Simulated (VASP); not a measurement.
A run of VASP 6.6.1:

File INCAR:

```
  AGGAC = 0.0
  ALGO = Fast
  EDIFF = 1E-6
  EDIFFG = -0.02
  ENCUT = 600
  GGA = OR
  IBRION = 2
  ISIF = 3
  ISMEAR = -1
  LASPH = T
  LCHARG = F
  LREAL = F
  LUSE_VDW = T
  LWAVE = F
  NELM = 80
  NSW = 60
  PREC = Accurate
  SIGMA = 0.05
```

Contents of KPOINTS:

```
k-points
0
Gamma
  7 7 7
```

File POSCAR:

```
In2Au
1.0
    0.0000000000      3.2510000000      3.2510000000
    3.2510000000      0.0000000000      3.2510000000
    3.2510000000      3.2510000000      0.0000000000
Au In
1 2
Direct
    0.0000000000      0.0000000000      0.0000000000
    0.7500000000      0.7500000000      0.7500000000
    0.2500000000      0.2500000000      0.2500000000
```

Potentials or basis: VASP PAW PBE potentials, release 64 (Au, In_d).

Run with:

```sh
$ cat potpaw_PBE.64/Au/POTCAR potpaw_PBE.64/In_d/POTCAR > POTCAR
$ mpirun -np 1 vasp_std > vasp.out
```

Hardware: 1 thread of Intel(R) Xeon(R) 6975P-C (Granite Rapids), on a shared host.

Q: Estimate the wall time of this run.

A: Run time: 5.5 min on 1 thread of Intel(R) Xeon(R) 6975P-C (Granite Rapids), with other jobs on the host, peak memory 0.59 GiB. Counts: scf iterations 40, k points 20, ion steps 3.
